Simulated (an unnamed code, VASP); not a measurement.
**MoSe2 in two plane-wave programs**

One calculation is typed for both programs; each brings its own data sets. How far apart do they land? The cell is taken from a series of runs on this material, whose earlier steps may have relaxed, scaled, displaced or heated it; both programs get it as it stands.

Program: the unnamed code. Level of theory: plane waves, with VASP 6.6.1 beside it; PBEsol. Results are calculated unless marked as measured.

### 1. Set-up

Symmetry: P6_3/mmc, No. 194, hexagonal system. Conventional cell: a = 3.288 Å, b = 3.288 Å, c = 12.900 Å, α = 90.00°, β = 90.00°, γ = 120.00°. Mo has 6 Se at 2.49 Å nearest. Nearest to Se lie 3 Mo at 2.49 Å. Farther neighbours and most contacts between anions are not listed.

### 2. VASP: dielectric response, PBEsol

The response to a field tests empty states and converges slowly with the mesh.

Lines of VASP's logs that name or quote its potential files are left out.

Input file INCAR:

```
SYSTEM = MoSe2
PREC = Accurate
ENCUT = 400
EDIFF = 1E-08
NELM = 120
ISMEAR = 0
SIGMA = 0.01
LREAL = .FALSE.
ALGO = Normal
GGA = PS
NBANDS = 32
LASPH = .TRUE.
LORBIT = 11
LWAVE = .FALSE.
LCHARG = .FALSE.
ISIF = 2
LEPSILON = .TRUE.
GGA_COMPAT = .FALSE.
EFERMI = MIDGAP
KPAR = 2
```

Input file POSCAR:

```
MoSe2
1.0
    3.2880000000      0.0000000000      0.0000000000
   -1.6440000000      2.8474915276      0.0000000000
    0.0000000000      0.0000000000     12.9000000000
Mo Se
2 4
Direct
    0.6666666667      0.3333333333      0.7500000000
    0.3333333333      0.6666666667      0.2500000000
    0.6666666667      0.3333333333      0.3750000000
    0.3333333333      0.6666666667      0.8750000000
    0.6666666667      0.3333333333      0.1250000000
    0.3333333333      0.6666666667      0.6250000000
```

Input file KPOINTS:

```
Automatic mesh
0
Gamma
11 11 3
0 0 0
```

The projector-augmented-wave data sets are Mo_sv and Se (PBE family, release 64).

Launch:

```bash
mpirun -np 2 vasp_std
```

Numbers of over 12 decimals in the logs are rounded to 6 here.

The log of the run:

```text
[banner, memory and clock lines left out]
running    2 mpi-ranks, on    1 nodes
 distrk:  each k-point on    1 cores,    2 groups
 distr:  one band on    1 cores,    1 groups

 POSCAR found type information on POSCAR MoSe
 POSCAR found :  2 types and       6 ions
|                                                                             |
|               ----> ADVICE to this user running VASP <----                  |
|                                                                             |
|     You enforced a specific xc type in the INCAR file but a different       |
|     [... a line on the potential file left out ...]
|     I HOPE YOU KNOW WHAT YOU ARE DOING!                                     |
|                                                                             |

 LDA part: xc-table for (Slater+PW92), standard interpolation
 POSCAR, INCAR and KPOINTS ok, starting setup
 FFT: planning ... GRIDC
 FFT: planning ... GRID_SOFT
 FFT: planning ... GRID
 WAVECAR not read
 entering main loop
       N       E                     dE             d eps       ncg     rms          rms(c)
DAV:   1     0.365508831091E+03    0.36551E+03   -0.25656E+04  2360   0.123E+03
DAV:   2    -0.258603393230E+02   -0.39137E+03   -0.38081E+03  2592   0.337E+02
DAV:   3    -0.448611441882E+02   -0.19001E+02   -0.18813E+02  2576   0.651E+01
DAV:   4    -0.452206722526E+02   -0.35953E+00   -0.35830E+00  2496   0.867E+00
DAV:   5    -0.452290651884E+02   -0.83929E-02   -0.83864E-02  2664   0.113E+00    0.286E+01
DAV:   6    -0.438164519880E+02    0.14126E+01   -0.13076E+01  2224   0.197E+01    0.793E+00
DAV:   7    -0.435018928407E+02    0.31456E+00   -0.73497E+00  2240   0.132E+01    0.718E+00
DAV:   8    -0.431759497040E+02    0.32594E+00   -0.11946E+00  2488   0.595E+00    0.176E+00
DAV:   9    -0.431775360984E+02   -0.15864E-02   -0.10153E-01  2648   0.154E+00    0.925E-01
DAV:  10    -0.431741122121E+02    0.34239E-02   -0.21712E-02  2536   0.902E-01    0.113E-01
DAV:  11    -0.431742214649E+02   -0.10925E-03   -0.73432E-04  2552   0.142E-01    0.588E-02
DAV:  12    -0.431741966658E+02    0.24799E-04   -0.28349E-04  2536   0.938E-02    0.189E-02
DAV:  13    -0.431742043873E+02   -0.77215E-05   -0.27366E-05  2512   0.248E-02    0.152E-02
DAV:  14    -0.431742046895E+02   -0.30220E-06   -0.80235E-06  2680   0.136E-02    0.268E-03
DAV:  15    -0.431742047478E+02   -0.58272E-07   -0.20136E-07  2272   0.216E-03    0.304E-03
DAV:  16    -0.431742047664E+02   -0.18626E-07   -0.13267E-07  2352   0.190E-03    0.247E-04
DAV:  17    -0.431742047631E+02    0.32924E-08   -0.51906E-09  1656   0.359E-04
   1 F= -.43174205E+02 E0= -.43174205E+02  d E =0.000000E+00
 Linear response reoptimize wavefunctions to high precision
DAV:   1    -0.431742047694E+02   -0.62382E-08   -0.10091E-09  1640   0.130E-04
DAV:   2    -0.431742047693E+02    0.34561E-10   -0.17727E-10  1480   0.546E-05
 Linear response G [H, r] |phi>, progress :
  Direction:   1
       N       E                     dE             d eps       ncg     rms
RMM:   1    -0.270464904676E+03   -0.27046E+03    0.45940E+02  3569   0.218E+02
RMM:   2    -0.246326485439E+03    0.24138E+02   -0.14807E+02  3190   0.518E+01
RMM:   3    -0.248263429477E+03   -0.19369E+01   -0.11684E+01  3843   0.122E+01
RMM:   4    -0.248411792809E+03   -0.14836E+00   -0.11128E+00  4044   0.280E+00
RMM:   5    -0.248418517905E+03   -0.67251E-02   -0.90979E-02  4151   0.897E-01
RMM:   6    -0.248420051397E+03   -0.15335E-02   -0.67267E-03  4250   0.311E-01
RMM:   7    -0.248420662387E+03   -0.61099E-03    0.93465E-03  4346   0.735E-02
RMM:   8    -0.248420285983E+03    0.37640E-03    0.29095E-03  4585   0.283E-02
RMM:   9    -0.248420605911E+03   -0.31993E-03    0.37105E-03  4729   0.153E-02
RMM:  10    -0.248420469890E+03    0.13602E-03    0.51274E-03  4824   0.105E-02
RMM:  11    -0.248420492605E+03   -0.22715E-04    0.56473E-03  4824   0.868E-03
RMM:  12    -0.248420421027E+03    0.71579E-04    0.63598E-03  4802   0.800E-03
RMM:  13    -0.248420575306E+03   -0.15428E-03    0.47458E-03  4711   0.773E-03
RMM:  14    -0.248420479839E+03    0.95467E-04    0.60134E-03  4555   0.759E-03
RMM:  15    -0.248420562767E+03   -0.82928E-04    0.50476E-03  4488   0.756E-03
 Linear response G [H, r] |phi>, progress :
  Direction:   2
       N       E                     dE             d eps       ncg     rms
RMM:   1    -0.274700494931E+03   -0.27470E+03    0.36012E+02  3613   0.219E+02
RMM:   2    -0.259122451786E+03    0.15578E+02   -0.15289E+02  3287   0.516E+01
RMM:   3    -0.261408150718E+03   -0.22857E+01   -0.13631E+01  3822   0.124E+01
RMM:   4    -0.261468317967E+03   -0.60167E-01   -0.11187E+00  4114   0.288E+00
RMM:   5    -0.261475777897E+03   -0.74599E-02   -0.10403E-01  4222   0.910E-01
RMM:   6    -0.261477301952E+03   -0.15241E-02   -0.10917E-02  4310   0.309E-01
[...]
RMM:  10    -0.256030202566E+03   -0.12922E-05   -0.71046E-05  4269   0.744E-03
RMM:  11    -0.256030203611E+03   -0.10443E-05   -0.10406E-04  4291   0.581E-03
RMM:  12    -0.256030204499E+03   -0.88796E-06    0.96256E-05  4251   0.516E-03
RMM:  13    -0.256030204487E+03    0.11626E-07    0.14502E-05  4176   0.488E-03
RMM:  14    -0.256030205064E+03   -0.57709E-06    0.90418E-05  4112   0.473E-03
RMM:  15    -0.256030204735E+03    0.32909E-06    0.25689E-05  4055   0.468E-03
[...]
Direction:   3
       N       E                     dE             d eps       ncg     rms          rms(c)
RMM:   1    -0.296094350072E+01   -0.29609E+01   -0.14262E+01  4329   0.719E+00
RMM:   2    -0.322429494217E+01   -0.26335E+00   -0.18301E-01  3276   0.129E+00
RMM:   3    -0.322875565170E+01   -0.44607E-02   -0.18128E-02  3463   0.251E-01
RMM:   4    -0.322896776544E+01   -0.21211E-03   -0.10963E-03  3600   0.562E-02
RMM:   5    -0.322898134154E+01   -0.13576E-04   -0.73113E-05  3631   0.143E-02
RMM:   6    -0.322898247531E+01   -0.11338E-05   -0.84866E-06  3250   0.400E-03
RMM:   7    -0.322898257318E+01   -0.97872E-07   -0.15058E-05  3069   0.136E-03
RMM:   8    -0.322898257714E+01   -0.39559E-08   -0.47104E-06  2877   0.633E-04
RMM:   9    -0.322898258581E+01   -0.86692E-08   -0.20999E-06  2556   0.484E-04
RMM:  10    -0.322898258843E+01   -0.26277E-08   -0.41052E-06  2231   0.444E-04
RMM:  11    -0.322898259016E+01   -0.17298E-08   -0.29259E-06  2066   0.436E-04
RMM:  12    -0.322898258911E+01    0.10500E-08   -0.37273E-06  2050   0.434E-04
RMM:  13    -0.322898258912E+01   -0.52629E-11   -0.26987E-06  2048   0.434E-04
 change of polarisation eV/A/(eV/A) component  3 :    -0.047     0.017     6.458
 dielectric tensor                  component  3 :    -0.071     0.025    10.676
 Linear response to external field, progress :
  Direction:   1
       N       E                     dE             d eps       ncg     rms          rms(c)
RMM:   1    -0.504319996528E+01   -0.50432E+01   -0.31681E+01 10169   0.789E+00
RMM:   2    -0.546122877326E+01   -0.41803E+00   -0.35829E-01  7517   0.150E+00    0.432E+00
RMM:   3    -0.530203476707E+01    0.15919E+00   -0.20083E-01  7480   0.234E+00    0.231E+00
RMM:   4    -0.543676239705E+01   -0.13473E+00   -0.15807E-01  7621   0.222E+00    0.445E-01
RMM:   5    -0.547705072244E+01   -0.40288E-01   -0.40977E-03  7777   0.508E-01    0.636E-02
RMM:   6    -0.547973737206E+01   -0.26866E-02   -0.50910E-03  7940   0.116E-01    0.316E-02
RMM:   7    -0.547945137553E+01    0.28600E-03    0.33101E-03  7820   0.427E-02    0.129E-02
RMM:   8    -0.548033758797E+01   -0.88621E-03   -0.44201E-04  7798   0.191E-02    0.383E-03
RMM:   9    -0.548061641552E+01   -0.27883E-03   -0.18241E-04  8434   0.786E-03    0.127E-03
RMM:  10    -0.548057688446E+01    0.39531E-04    0.24139E-05  8337   0.238E-03    0.343E-04
RMM:  11    -0.548060995392E+01   -0.33069E-04   -0.31975E-05  8271   0.100E-03    0.127E-04
RMM:  12    -0.548060993699E+01    0.16928E-07   -0.28898E-05  8336   0.549E-04    0.596E-05
RMM:  13    -0.548061075306E+01   -0.81608E-06   -0.43027E-06  7503   0.404E-04    0.191E-05
RMM:  14    -0.548060990328E+01    0.84979E-06   -0.37968E-06  4925   0.353E-04    0.561E-06
 change of polarisation eV/A/(eV/A) component  1 :    10.354    -0.128    -0.020
 dielectric tensor                  component  1 :    16.514    -0.191    -0.030
 Linear response to external field, progress :
  Direction:   2
       N       E                     dE             d eps       ncg     rms          rms(c)
RMM:   1    -0.504578937634E+01   -0.50458E+01   -0.31707E+01 10234   0.789E+00
RMM:   2    -0.546196125909E+01   -0.41617E+00   -0.36245E-01  7452   0.150E+00    0.432E+00
RMM:   3    -0.530066947684E+01    0.16129E+00   -0.18177E-01  7470   0.234E+00    0.231E+00
RMM:   4    -0.543692697850E+01   -0.13626E+00   -0.16009E-01  7595   0.222E+00    0.446E-01
RMM:   5    -0.547461313849E+01   -0.37686E-01    0.14212E-02  7792   0.511E-01    0.819E-02
RMM:   6    -0.548117708540E+01   -0.65639E-02   -0.21189E-02  7789   0.126E-01    0.406E-02
RMM:   7    -0.547917451053E+01    0.20026E-02    0.35040E-03  7712   0.529E-02    0.126E-02
RMM:   8    -0.548023803818E+01   -0.10635E-02    0.59714E-04  8197   0.206E-02    0.410E-03
RMM:   9    -0.548055883377E+01   -0.32080E-03   -0.28998E-04  8127   0.685E-03    0.135E-03
RMM:  10    -0.548055977523E+01   -0.94147E-06    0.78324E-05  8351   0.242E-03    0.511E-04
RMM:  11    -0.548058032694E+01   -0.20552E-04    0.93363E-06  8223   0.101E-03    0.247E-04
RMM:  12    -0.548060064965E+01   -0.20323E-04   -0.15988E-05  8222   0.707E-04    0.709E-05
RMM:  13    -0.548060189624E+01   -0.12466E-05   -0.74735E-06  7859   0.422E-04    0.242E-05
RMM:  14    -0.548060065059E+01    0.12456E-05   -0.25680E-06  5410   0.345E-04    0.113E-05
RMM:  15    -0.548060068214E+01   -0.31543E-07   -0.29314E-06  4307   0.332E-04    0.391E-06
 change of polarisation eV/A/(eV/A) component  2 :    -0.124    10.354    -0.021
 dielectric tensor                  component  2 :    -0.186    16.513    -0.031
 Linear response to external field, progress :
  Direction:   3
       N       E                     dE             d eps       ncg     rms          rms(c)
RMM:   1    -0.296094350071E+01   -0.29609E+01   -0.14262E+01  4329   0.719E+00
RMM:   2    -0.322429921633E+01   -0.26336E+00   -0.18305E-01  3266   0.129E+00    0.411E+00
RMM:   3    -0.215031244492E+01    0.10740E+01   -0.30863E+00  3374   0.479E+00    0.139E+00
RMM:   4    -0.221329682254E+01   -0.62984E-01   -0.58077E-01  3576   0.160E+00    0.826E-01
RMM:   5    -0.224707769422E+01   -0.33781E-01   -0.96030E-02  3140   0.104E+00    0.308E-01
RMM:   6    -0.225540699169E+01   -0.83293E-02   -0.21781E-02  3319   0.409E-01    0.117E-01
RMM:   7    -0.226309923777E+01   -0.76922E-02   -0.29579E-03  3548   0.136E-01    0.274E-02
RMM:   8    -0.226161002736E+01    0.14892E-02   -0.26065E-04  3477   0.365E-02    0.949E-03
RMM:   9    -0.226158267395E+01    0.27353E-04   -0.32085E-04  3693   0.119E-02    0.540E-03
RMM:  10    -0.226161467118E+01   -0.31997E-04    0.60798E-05  3460   0.645E-03    0.163E-03
RMM:  11    -0.226163940615E+01   -0.24735E-04    0.16798E-05  3916   0.219E-03    0.677E-04
RMM:  12    -0.226163655328E+01    0.28529E-05    0.17838E-05  3661   0.137E-03    0.283E-04
RMM:  13    -0.226164253795E+01   -0.59847E-05    0.23936E-05  3624   0.552E-04    0.171E-04
RMM:  14    -0.226164239162E+01    0.14634E-06    0.19478E-05  3493   0.368E-04    0.570E-05
RMM:  15    -0.226164412100E+01   -0.17294E-05    0.11956E-05  3501   0.329E-04    0.286E-05
RMM:  16    -0.226164319444E+01    0.92656E-06    0.14812E-05  2224   0.266E-04    0.119E-05
RMM:  17    -0.226164286656E+01    0.32788E-06    0.13004E-05  1931   0.259E-04    0.420E-06
 change of polarisation eV/A/(eV/A) component  3 :    -0.046     0.018     4.281
 dielectric tensor                  component  3 :    -0.068     0.028     7.413
 Born effective charges drift removed
```

From OUTCAR (step 2):

```text
ion  position               nearest neighbor table
   1  0.667  0.333  0.750-   4 2.49   6 2.49   4 2.49   6 2.49   4 2.49   6 2.49
   2  0.333  0.667  0.250-   3 2.49   5 2.49   3 2.49   5 2.49   3 2.49   5 2.49
   3  0.667  0.333  0.375-   2 2.49   2 2.49   2 2.49
   4  0.333  0.667  0.875-   1 2.49   1 2.49   1 2.49
   5  0.667  0.333  0.125-   2 2.49   2 2.49   2 2.49
   6  0.333  0.667  0.625-   1 2.49   1 2.49   1 2.49

  LATTYP: Found a hexagonal cell.
 ALAT       =     3.2880000000
 C/A-ratio  =     3.9233576642

 Subroutine GETGRP returns: Found 24 space group operations
 (whereof 12 operations were pure point group operations)

The static configuration has the point symmetry D_3d.
 The point group associated with its full space group is D_6h.

 Found     32 irreducible k-points:

   k-points           NKPTS =     32   k-points in BZ     NKDIM =     32   number of bands    NBANDS=     32

   dimension x,y,z NGX =    24 NGY =   24 NGZ =   84
   dimension x,y,z NGXF=    48 NGYF=   48 NGZF=  168

   ENCUT  =  400.0 eV  29.40 Ry    5.42 a.u.   5.36  5.36 21.04*2*pi/ulx,y,z

   NELECT =      52.0000    total number of electrons

 k-points in reciprocal lattice and weights: Automatic mesh
   0.00000000  0.00000000  0.00000000       0.003
   0.09090909  0.00000000  0.00000000       0.017
   0.18181818  0.00000000  0.00000000       0.017
   0.27272727  0.00000000  0.00000000       0.017
   0.36363636  0.00000000  0.00000000       0.017
   0.45454545  0.00000000  0.00000000       0.017
   0.09090909  0.09090909  0.00000000       0.017
   0.18181818  0.09090909  0.00000000       0.033
   0.27272727  0.09090909  0.00000000       0.033
[...]
0.27272727  0.27272727  0.33333333       0.033
   0.36363636  0.27272727  0.33333333       0.033

 average (electrostatic) potential at core
       1 -75.2842       2 -75.2842       3 -51.9627       4 -51.9627       5 -51.9627
       6 -51.9627

  Total        1.0312481      1.0312481      5.3878644      0.0000000      0.0000000      0.0000000
  in kB       13.6801166     13.6801166     71.4732093      0.0000000      0.0000000      0.0000000
  external PRESSURE =      32.9444808 kB  Pullay stress =       0.0000000 kB

  energy-cutoff  :      400.00
  volume of cell :      120.78
      direct lattice vectors                 reciprocal lattice vectors
     3.288000000  0.000000000  0.000000000     0.304136253  0.175593148  0.000000000
    -1.644000000  2.847491528  0.000000000     0.000000000  0.351186295  0.000000000
     0.000000000  0.000000000 12.900000000     0.000000000  0.000000000  0.077519380

 POSITION                                       TOTAL-FORCE (eV/Angst)
 -----------------------------------------------------------------------------------
      1.64400      0.94916      9.67500        -0.000000      0.000000      0.000000
     -0.00000      1.89833      3.22500         0.000000     -0.000000      0.000000
      1.64400      0.94916      4.83750        -0.000000     -0.000000      0.849418
     -0.00000      1.89833     11.28750         0.000000     -0.000000      0.849418
      1.64400      0.94916      1.61250         0.000000     -0.000000     -0.849418
     -0.00000      1.89833      8.06250         0.000000     -0.000000     -0.849418
 -----------------------------------------------------------------------------------
    total drift:                               -0.000000      0.000000     -0.000000

 MACROSCOPIC STATIC DIELECTRIC TENSOR (including local field effects in DFT)
 ------------------------------------------------------
          16.513501     0.000000    -0.000000
           0.000000    16.513501     0.000000
          -0.000000     0.000000     7.413375
 ------------------------------------------------------

 PIEZOELECTRIC TENSOR (including local field effects)  for field in x, y, z        (C/m^2)
          XX          YY          ZZ          XY          YZ          ZX
  --------------------------------------------------------------------------------
  x     0.00000     0.00000     0.00000     0.00000     0.00000     0.00000
  y     0.00000     0.00000     0.00000     0.00000     0.00000     0.00000
  z     0.00000     0.00000     0.00000     0.00000     0.00000     0.00000

 BORN EFFECTIVE CHARGES (including local field effects) (in |e|, cummulative output)
 ---------------------------------------------------------------------------------
 ion    1
    1    -1.89221     0.00000     0.00000
    2    -0.00000    -1.89221     0.00000
    3     0.00000    -0.00000    -1.13964
 ion    2
    1    -1.89221     0.00000     0.00000
    2    -0.00000    -1.89221     0.00000
    3     0.00000    -0.00000    -1.13964
 ion    3
    1     0.94611     0.00000     0.00000
    2     0.00000     0.94611    -0.00000
    3    -0.00000    -0.00000     0.56982
 ion    4
    1     0.94611     0.00000     0.00000
    2     0.00000     0.94611     0.00000
    3     0.00000    -0.00000     0.56982
 ion    5
    1     0.94611     0.00000     0.00000
    2     0.00000     0.94611     0.00000
    3     0.00000    -0.00000     0.56982
 ion    6
    1     0.94611     0.00000     0.00000
    2     0.00000     0.94611     0.00000
    3     0.00000    -0.00000     0.56982
```

This run has no spin polarisation, so a moment on Mo, if there is one, isn't seen.

[end of part 1 of 2]

[Lines on the potential files, build, host, timing and source positions are cut from VASP's logs without a mark.]

[Logs are printed without paths, hosts, clocks, repeated set-up lines and the standing remarks that a program may print on its own settings, such as how far it seeks lower states.]

[Hosts, paths, dates, database ids (printed as entryN), source tags and the programs' standing remarks are cut or masked in the printed files.]

[VASP runs that did not converge can be left out without a line of their own.]
